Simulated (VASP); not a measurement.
# YHg (Pm-3m) in VASP: notebook, part 2 of 2

VASP 6.6.1. Earlier steps stand in the parts before.

## Step 3: Single point, PBE (strained and moved within a subgroup)

The input, INCAR:

```
ALGO = Fast
EDIFF = 1E-6
ENCUT = 520
GGA = PE
ISIF = 2
ISMEAR = 0
LASPH = T
LCHARG = T
LELF = T
LREAL = F
LVHAR = T
LWAVE = F
NBANDS = 18
NELM = 100
PREC = Accurate
SIGMA = 0.1
```

The input, KPOINTS:

```
k-points
0
Gamma
  10 10 10
```

The input, POSCAR:

```
YHg
1.0
    3.8179394400      0.0000000000      0.0000000000
    0.0000000000      3.8179394400      0.0000000000
    0.0000000000      0.0000000000      3.9283994400
Y Hg
1 1
Direct
    0.5000000000      0.5000000000      0.5000000000
    0.0000000000      0.0000000000      0.0000000000
```

Potentials or basis: VASP PAW PBE potentials, release 64 (Y_sv, Hg).

On the command line:

```console
$ cat potpaw_PBE.64/Y_sv/POTCAR potpaw_PBE.64/Hg/POTCAR > POTCAR
$ mpirun -np 1 vasp_std > vasp.out
```

OUTCAR:

```text
EDIFF = 1E-6
   ENCUT = 520
   GGA = PE
   ISIF = 2
   ISMEAR = 0
   LASPH = T
   LREAL = F
   NELM = 100
   PREC = Accurate

 ion  position               nearest neighbor table
   1  0.500  0.500  0.500-   2 3.34   2 3.34   2 3.34   2 3.34   2 3.34   2 3.34   2 3.34   2 3.34

   2  0.000  0.000  0.000-   1 3.34   1 3.34   1 3.34   1 3.34   1 3.34   1 3.34   1 3.34   1 3.34

  LATTYP: Found a simple tetragonal cell.
 ALAT       =     3.8179394400
 C/A-ratio  =     1.0289318366

  Lattice vectors:

 A1 = (   3.8179394400,   0.0000000000,   0.0000000000)
 A2 = (   0.0000000000,   3.8179394400,   0.0000000000)
 A3 = (   0.0000000000,   0.0000000000,   3.9283994400)

Analysis of symmetry for initial positions (statically):
=====================================================================
 Subroutine PRICEL returns:
 Original cell was already a primitive cell.

 Routine SETGRP: Setting up the symmetry group for a
 simple tetragonal supercell.

 Subroutine GETGRP returns: Found 16 space group operations
[... 162 lines left out ...]
  ---------------------------------------------------
  free energy    TOTEN  =        -7.56453168 eV

  energy without entropy =       -7.55382369  energy(sigma->0) =       -7.55917769

 E-fermi :   3.1810     XC(G=0):  -9.9771

 val. band max:        3.1715825514   @ k =   0.3000   0.1000   0.5000
 cond. band min:       3.1909409691   @ k =   0.5000   0.2000   0.2000
 fundamental gap:      0.0193584177
 Fermi energy:         3.1809723765

 k-point     1 :       0.0000    0.0000    0.0000
  band No.  band energies     occupation
      1     -40.4569      2.00000
      2     -20.3386      2.00000
      3     -20.3182      2.00000
      4     -20.3182      2.00000
      5      -4.1531      2.00000
      6      -4.1386      2.00000
[... 481 lines left out ...]
      5      -4.0791      2.00000
      6      -3.9909      2.00000
[... 10 lines left out ...]
     17       8.0450      0.00000
     18       9.3479      0.00000

 [... further k-points ...]

------------------------ aborting loop because EDIFF is reached ----------------------------------------

  FORCE on cell =-STRESS in cart. coord.  units (eV):
  Direction    XX          YY          ZZ          XY          YZ          ZX
  --------------------------------------------------------------------------------------
  -------------------------------------------------------------------------------------
  Total       -1.7295436     -1.7295436     -2.0827806      0.0000000      0.0000000      0.0000000
  in kB      -48.3914219    -48.3914219    -58.2747455      0.0000000      0.0000000      0.0000000
  external PRESSURE =     -51.6858631 kB  Pullay stress =       0.0000000 kB

 VOLUME and BASIS-vectors are now :
 -----------------------------------------------------------------------------
  energy-cutoff  :      520.00
  volume of cell :       57.26
      direct lattice vectors                 reciprocal lattice vectors
     3.817939440  0.000000000  0.000000000     0.261921389  0.000000000  0.000000000
     0.000000000  3.817939440  0.000000000     0.000000000  0.261921389  0.000000000
     0.000000000  0.000000000  3.928399440     0.000000000  0.000000000  0.254556599

 POSITION                                       TOTAL-FORCE (eV/Angst)
 -----------------------------------------------------------------------------------
      1.90897      1.90897      1.96420         0.000000      0.000000      0.000000
      0.00000      0.00000      0.00000         0.000000      0.000000      0.000000
 -----------------------------------------------------------------------------------
    total drift:                               -0.000000      0.000000      0.000000

  FREE ENERGIE OF THE ION-ELECTRON SYSTEM (eV)
  ---------------------------------------------------
  free  energy   TOTEN  =        -7.5645316821 eV

  energy  without entropy=       -7.5538236948  energy(sigma->0) =       -7.55917769
```

OSZICAR:

```text
N       E                     dE             d eps       ncg     rms          rms(c)
DAV:   1     0.131121268277E+03    0.13112E+03   -0.11583E+04  4584   0.120E+03
DAV:   2    -0.172145677412E+01   -0.13284E+03   -0.12884E+03  4928   0.300E+02
DAV:   3    -0.792244812307E+01   -0.62010E+01   -0.61547E+01  7484   0.518E+01
[... 13 lines left out ...]
RMM:  17    -0.756456278090E+01   -0.27963E-04   -0.57293E-05  6740   0.393E-02    0.121E-01
RMM:  18    -0.756457100541E+01   -0.82245E-05   -0.21742E-05  5030   0.148E-02    0.132E-01
RMM:  19    -0.756456003273E+01    0.10973E-04   -0.95447E-06  4059   0.119E-02    0.110E-01
RMM:  20    -0.756453201092E+01    0.28022E-04   -0.49314E-05  6743   0.466E-02    0.331E-02
RMM:  21    -0.756453168208E+01    0.32884E-06   -0.94043E-06  4679   0.116E-02
   1 F= -.75645317E+01 E0= -.75591777E+01  d E =-.107080E-01
```

stdout:

```text
POSCAR found type information on POSCAR Y Hg
 POSCAR found :  2 types and       2 ions
 scaLAPACK will be used
 LDA part: xc-table for (Slater+PW92), standard interpolation
 POSCAR, INCAR and KPOINTS ok, starting setup
 FFT: planning ... GRIDC
 FFT: planning ... GRID_SOFT
 FFT: planning ... GRID
 WAVECAR not read
 entering main loop
WARNING in EDDRMM: call to ZHEGV failed, returncode =   8  4      7
WARNING in EDDRMM: call to ZHEGV failed, returncode =   8  4     13
WARNING in EDDRMM: call to ZHEGV failed, returncode =   8  4     10
```

It took 81 s on 1 thread of Intel Xeon Platinum 8559C (Emerald Rapids), shared host; peak memory 0.29 GiB.

What came out:

| Quantity | Value |
| --- | --- |
| Free energy | -7.5645 eV |
| Pressure | -5.2 GPa |
| Band gap on the k mesh | none (metal or under the smearing width) |

Spin-orbit coupling is left out, which matters for the levels of Hg.

## Step 4: Single point, PBE (strained and moved within a subgroup)

The input, INCAR:

```
SYSTEM = YHg
PREC = Accurate ; ENCUT = 520
EDIFF = 1E-7 ; ISMEAR = 0
SIGMA = 0.1 ; LREAL = .FALSE.
LASPH = .TRUE. ; NELM = 100
ALGO = Fast ; ISIF = 2
LWAVE = .FALSE. ; LCHARG = .FALSE.
GGA = PE ; NBANDS = 18
```

The input, KPOINTS:

```
regular mesh
0
G
  12 12 12
  0 0 0
```

The input, POSCAR:

```
YHg
1.0
    3.6107901200     -0.1472800000     -0.1472800000
   -0.1472800000      3.6107901200      0.1472800000
   -0.1472800000      0.1472800000      3.6107901200
Y Hg
1 1
Direct
    0.5000000000      0.5000000000      0.5000000000
    0.0000000000      0.0000000000      0.0000000000
```

Potentials or basis: VASP PAW PBE potentials, release 64 (Y_sv, Hg).

On the command line:

```console
$ cat potpaw_PBE.64/Y_sv/POTCAR potpaw_PBE.64/Hg/POTCAR > POTCAR
$ mpirun -np 1 vasp_std > vasp.out
```

OUTCAR:

```text
SYSTEM = YHg
   PREC = Accurate
   ENCUT = 520
   EDIFF = 1E-7
   ISMEAR = 0
   LREAL = .FALSE.
   LASPH = .TRUE.
   NELM = 100
   ISIF = 2
   GGA = PE

 ion  position               nearest neighbor table
   1  0.500  0.500  0.500-   2 3.04   2 3.04   2 3.04   2 3.04   2 3.04   2 3.04   2 3.38   2 3.38

   2  0.000  0.000  0.000-   1 3.04   1 3.04   1 3.04   1 3.04   1 3.04   1 3.04   1 3.38   1 3.38

  LATTYP: Found a trigonal (rhomboedric) cell.
 ALAT       =     3.6167925137
 COS(alpha) =     0.0829653797

  Lattice vectors:

 A1 = (  -0.1472800000,   3.6107901200,   0.1472800000)
 A2 = (  -3.6107901200,   0.1472800000,   0.1472800000)
 A3 = (  -0.1472800000,   0.1472800000,   3.6107901200)

Analysis of symmetry for initial positions (statically):
=====================================================================
 Subroutine PRICEL returns:
 Original cell was already a primitive cell.

 Routine SETGRP: Setting up the symmetry group for a
 trigonal (rhombohedral) supercell.

 Subroutine GETGRP returns: Found 12 space group operations
 (whereof 12 operations were pure point group operations)
 out of a pool of 12 trial point group operations.

The static configuration has the point symmetry D_3d.

Analysis of symmetry for dynamics (positions and initial velocities):
=====================================================================
 Subroutine PRICEL returns:
 Original cell was already a primitive cell.

 Routine SETGRP: Setting up the symmetry group for a
 trigonal (rhombohedral) supercell.

 Subroutine GETGRP returns: Found 12 space group operations
 (whereof 12 operations were pure point group operations)
 out of a pool of 12 trial point group operations.

The dynamic configuration has the point symmetry D_3d.

 Subroutine INISYM returns: Found 12 space group operations
 (whereof 12 operations are pure point group operations),
 and found     1 'primitive' translations

[... 115 lines left out ...]
  volume/ion in A,a.u.               =      23.42       158.07
  Fermi-wavevector in a.u.,A,eV,Ry     =   1.291476  2.440537 22.693311  1.667911
  Thomas-Fermi vector in A             =   2.423244
   LORBIT       =      0    0 simple, 1 ext, 2 COOP (PROOUT), +10 PAW based schemes
   GGA     = PE    functional components
   LHFCALC =     F    Hartree Fock is set to
   AEXX    =    0.0000 exact exchange contribution
   IVDW    =     0    specifies the selected vdW correction
   LEPSILON=     F    determine dielectric tensor
   LRPA    =     F    only Hartree local field effects (RPA)
 non-spin polarized calculation
 RMM-DIIS sequential band-by-band and
 Gauss-broadening in eV      SIGMA  =   0.10
  energy-cutoff  :      520.00
  volume of cell :       46.85
 maximum number of plane-waves:      1275
   NGX = 13   NGY = 13   NGZ = 13

 number of electron      22.9999997 magnetization

 Free energy of the ion-electron system (eV)
  ---------------------------------------------------
  ext. energy  EPLUGINS =         0.00000000
  ---------------------------------------------------
  free energy    TOTEN  =        -7.44272432 eV

  energy without entropy =       -7.43028125  energy(sigma->0) =       -7.43650278

 E-fermi :   4.4591     XC(G=0): -10.9051

 val. band max:        4.4556022877   @ k =   0.4167   0.2500   0.0000
 cond. band min:       4.4698223221   @ k =   0.1667   0.0833   0.0000
 fundamental gap:      0.0142200344
 Fermi energy:         4.4590527934

 k-point     1 :       0.0000    0.0000    0.0000
  band No.  band energies     occupation
      1     -38.4824      2.00000
      2     -18.3919      2.00000
      3     -18.3919      2.00000
      4     -18.3383      2.00000
      5      -3.8295      2.00000
      6      -3.6155      2.00000
[... 481 lines left out ...]
      5      -3.4161      2.00000
      6      -3.2399      2.00000
[... 10 lines left out ...]
     17      12.5004      0.00000
     18      13.1079      0.00000

 [... further k-points ...]

------------------------ aborting loop because EDIFF is reached ----------------------------------------

  FORCE on cell =-STRESS in cart. coord.  units (eV):
  Direction    XX          YY          ZZ          XY          YZ          ZX
  --------------------------------------------------------------------------------------
  -------------------------------------------------------------------------------------
  Total        2.6235129      2.6235129      2.6235129      0.7576813     -0.7576813      0.7576813
  in kB       89.7224021     89.7224021     89.7224021     25.9121995    -25.9121995     25.9121995
  external PRESSURE =      89.7224021 kB  Pullay stress =       0.0000000 kB

 VOLUME and BASIS-vectors are now :
 -----------------------------------------------------------------------------
  energy-cutoff  :      520.00
  volume of cell :       46.85
      direct lattice vectors                 reciprocal lattice vectors
     3.610790120 -0.147280000 -0.147280000     0.277835952  0.010888482  0.010888482
    -0.147280000  3.610790120  0.147280000     0.010888482  0.277835952 -0.010888482
    -0.147280000  0.147280000  3.610790120     0.010888482 -0.010888482  0.277835952

 POSITION                                       TOTAL-FORCE (eV/Angst)
 -----------------------------------------------------------------------------------
      1.65812      1.80540      1.80540         0.000000     -0.000000      0.000000
      0.00000      0.00000      0.00000        -0.000000      0.000000     -0.000000
 -----------------------------------------------------------------------------------
    total drift:                               -0.000000      0.000000      0.000000

  FREE ENERGIE OF THE ION-ELECTRON SYSTEM (eV)
  ---------------------------------------------------
  free  energy   TOTEN  =        -7.4427243166 eV

  energy  without entropy=       -7.4302812517  energy(sigma->0) =       -7.43650278
```

OSZICAR:

```text
N       E                     dE             d eps       ncg     rms          rms(c)
DAV:   1     0.137483681042E+03    0.13748E+03   -0.11914E+04  6884   0.123E+03
DAV:   2    -0.156700830653E+01   -0.13905E+03   -0.13495E+03  7314   0.310E+02
DAV:   3    -0.770534242983E+01   -0.61383E+01   -0.60727E+01 10492   0.539E+01
[... 14 lines left out ...]
RMM:  18    -0.744272385280E+01   -0.29481E-06   -0.25341E-06  6926   0.348E-03    0.192E-03
RMM:  19    -0.744272402194E+01   -0.16914E-06   -0.15340E-06  5787   0.231E-03    0.216E-03
RMM:  20    -0.744272412381E+01   -0.10188E-06   -0.95804E-07  4673   0.156E-03    0.234E-03
RMM:  21    -0.744272424175E+01   -0.11793E-06   -0.61964E-07  5117   0.182E-03    0.321E-04
RMM:  22    -0.744272431657E+01   -0.74825E-07   -0.41978E-07  4752   0.115E-03
   1 F= -.74427243E+01 E0= -.74365028E+01  d E =-.124431E-01
```

Run time: 1.9 min. Hardware: 1 thread of Intel Xeon Platinum 8559C (Emerald Rapids), shared host; peak memory 0.32 GiB.

What came out:

| Property | Result |
| --- | --- |
| Free energy | -7.4427 eV |
| Pressure | 9.0 GPa |
| Band gap on the k mesh | none (metal or under the smearing width) |

## Step 5: Relaxation of the atoms, PBE (clean slab, lower half held)

The input, INCAR:

```
PREC = Accurate ; ENCUT = 520
EDIFF = 1E-7 ; ISMEAR = 0
SIGMA = 0.1 ; LREAL = F
LASPH = T ; NELM = 100
ALGO = Normal ; ISIF = 2
LWAVE = F ; LCHARG = F
LDIPOL = T ; IDIPOL = 3
DIPOL = 0.5 0.5 0.500 ; GGA = PE
IBRION = 2 ; NSW = 90
EDIFFG = -0.03
```

The input, KPOINTS:

```
regular mesh
0
Gamma
  8 6 1
```

The input, POSCAR:

```
YHg
1.0
    3.7274122080      0.0000000000      0.0000000000
    0.0000000000      5.2713568972      0.0000000000
    0.0000000000      0.0000000000     22.2713568972
Y Hg
3 3
Selective dynamics
Direct
    0.5000000000      0.0000000000      0.3816561352  F F F
    0.5000000000      0.5000000000      0.5000000000  T T T
    0.5000000000      0.0000000000      0.6183438648  T T T
    0.0000000000      0.5000000000      0.3816561352  F F F
    0.0000000000      0.0000000000      0.5000000000  T T T
    0.0000000000      0.5000000000      0.6183438648  T T T
```

On the command line:

```console
$ cat potpaw_PBE.64/Y_sv/POTCAR potpaw_PBE.64/Hg/POTCAR > POTCAR
$ mpirun -np 1 vasp_std > vasp.out
```

Wall time 77 min (1 thread of Intel Xeon Platinum 8175M at 2.50GHz (Skylake/Cascade Lake), shared host); peak memory 0.69 GiB.

The run converged. Its results:

```yaml
Free_energy: -20.8318 eV
Energy_gained_by_relaxing: 1.0 meV/atom
Ionic_steps: 6
Band_gap_on_the_k_mesh: none (metal or under the smearing width)
```

The path:
```
step  energy change (eV)  largest force (eV/Å)  pressure (GPa)
   1              0.0000                0.0935           -0.90
   2             -0.0006                0.0928           -0.89
   3             -0.0020                0.0904           -0.85
   4             -0.0035                0.0856           -0.79
   5             -0.0045                0.0704           -0.77
   6             -0.0061                0.0293           -0.72
```

Final structure:
```
Y Hg
1.0
     3.72741    0.00000    0.00000
     0.00000    5.27136    0.00000
     0.00000    0.00000   22.27136
Y Hg
3 3
Direct
  0.50000 0.00000 0.38166
  0.50000 0.50000 0.49862
  0.50000 0.00000 0.61531
  0.00000 0.50000 0.38166
  0.00000 0.00000 0.49875
  0.00000 0.50000 0.61580
```

Levels at points of the mesh, in eV from the Fermi level:
```
           k point  band 32  band 33  band 34  band 35  band 36  band 37
(0.00, 0.00, 0.00)    -0.53    -0.36    -0.03     0.01     0.17     0.88
(0.50, 0.00, 0.00)    -1.65    -1.56    -1.53    -0.78    -0.51     0.38
(0.00, 0.50, 0.00)    -2.11    -1.44    -0.07     0.08     0.12     0.95
(0.50, 0.50, 0.00)    -1.16    -0.48    -0.20     0.53     0.54     0.66
```

The run has no spin-orbit coupling, so splittings on Hg are missing.

## Step 6: Single point, PBE (one atom moved)

The input, INCAR:

```
PREC     = Accurate       # precision mode
ENCUT    = 520            # plane-wave cutoff, eV
EDIFF    = 1E-6           # SCF threshold, eV
ISMEAR   = 0              # smearing method
SIGMA    = 0.1            # smearing width, eV
LREAL    = F              # projectors in reciprocal space
LASPH    = T              # aspherical terms in the spheres
NELM     = 100            # most SCF steps
ALGO     = Fast           # electronic algorithm
ISIF     = 2              # what is computed and relaxed
LWAVE    = F              # write WAVECAR
LCHARG   = F              # write CHGCAR
GGA      = PE             # functional
NBANDS   = 18             # bands
```

The input, KPOINTS:

```
regular mesh
0
Gamma
  10 10 10
```

The input, POSCAR:

```
YHg
1.0
    3.6820000000      0.0000000000      0.0000000000
    0.0000000000      3.6820000000      0.0000000000
    0.0000000000      0.0000000000      3.6820000000
Y Hg
1 1
Direct
    0.5000000000      0.5000000000      0.5000000000
    0.0000000000      0.0122216187      0.0000000000
```

Potentials or basis: VASP PAW PBE potentials, release 64 (Y_sv, Hg).

On the command line:

```console
$ cat potpaw_PBE.64/Y_sv/POTCAR potpaw_PBE.64/Hg/POTCAR > POTCAR
$ mpirun -np 1 vasp_std > vasp.out
```

It took 64 s on 1 thread of Intel Xeon Platinum 8488C (Sapphire Rapids), shared host; peak memory 0.27 GiB.

It converged, with:

| Quantity | Value |
| --- | --- |
| Free energy | -7.6460 eV |
| Pressure | 2.7 GPa |
| Largest force | 0.108 eV/Å |
| Band gap on the k mesh | none (metal or under the smearing width) |

Forces in eV/Å, atoms in the order of the input:
```
Y    0.000  0.108  0.000
Hg   0.000 -0.108  0.000
```

Levels at points of the mesh, in eV from the Fermi level:
```
           k point  band 7  band 8  band 9  band 10  band 11  band 12  band 13  band 14  band 15  band 16
(0.00, 0.00, 0.00)   -7.79   -7.21   -7.21    -7.21     0.23     0.24     3.77     3.77     3.78     4.47
(0.50, 0.00, 0.00)   -7.32   -7.32   -7.15    -5.00    -3.64     0.01     1.03     1.04     3.55     4.76
(0.00, 0.50, 0.00)   -7.32   -7.32   -7.15    -5.00    -3.64     0.01     1.03     1.03     3.54     4.76
(0.50, 0.50, 0.00)   -7.47   -7.47   -6.81    -4.54    -0.55    -0.55     0.51     2.83     2.84     4.72
(0.50, 0.00, 0.50)   -7.46   -7.46   -6.81    -4.55    -0.55    -0.55     0.50     2.83     2.83     4.72
(0.50, 0.50, 0.50)   -7.53   -6.79   -6.79    -2.08    -2.00    -2.00    -1.83     4.84     4.85     5.39
```

## Step 7: The runs side by side

| task | cell | k mesh | dipole correction | atoms held fixed (from 0) | gap on the mesh (eV) | pressure (GPa) |
| --- | --- | --- | --- | --- | --- | --- |
| single point | as given | 12 × 12 × 12 | no | - | none | 11.1 |
| single point | strained and moved within a subgroup | 10 × 10 × 10 | no | - | none | -5.2 |
| single point | strained and moved within a subgroup | 12 × 12 × 12 | no | - | none | 9.0 |
| relaxation of the atoms | atoms relaxed from: clean slab, lower half held | 8 × 6 × 1 | yes | [0, 3] | none | - |
| single point | one atom moved | 10 × 10 × 10 | no | - | none | 2.7 |

Alike in all rows: level PBE; potentials or basis VASP PAW PBE potentials, release 64 (Y_sv, Hg); no spin polarisation; cutoff (eV) 520; smearing gaussian 0.1 eV.

Absolute energies hang on the potentials; compare differences alone.
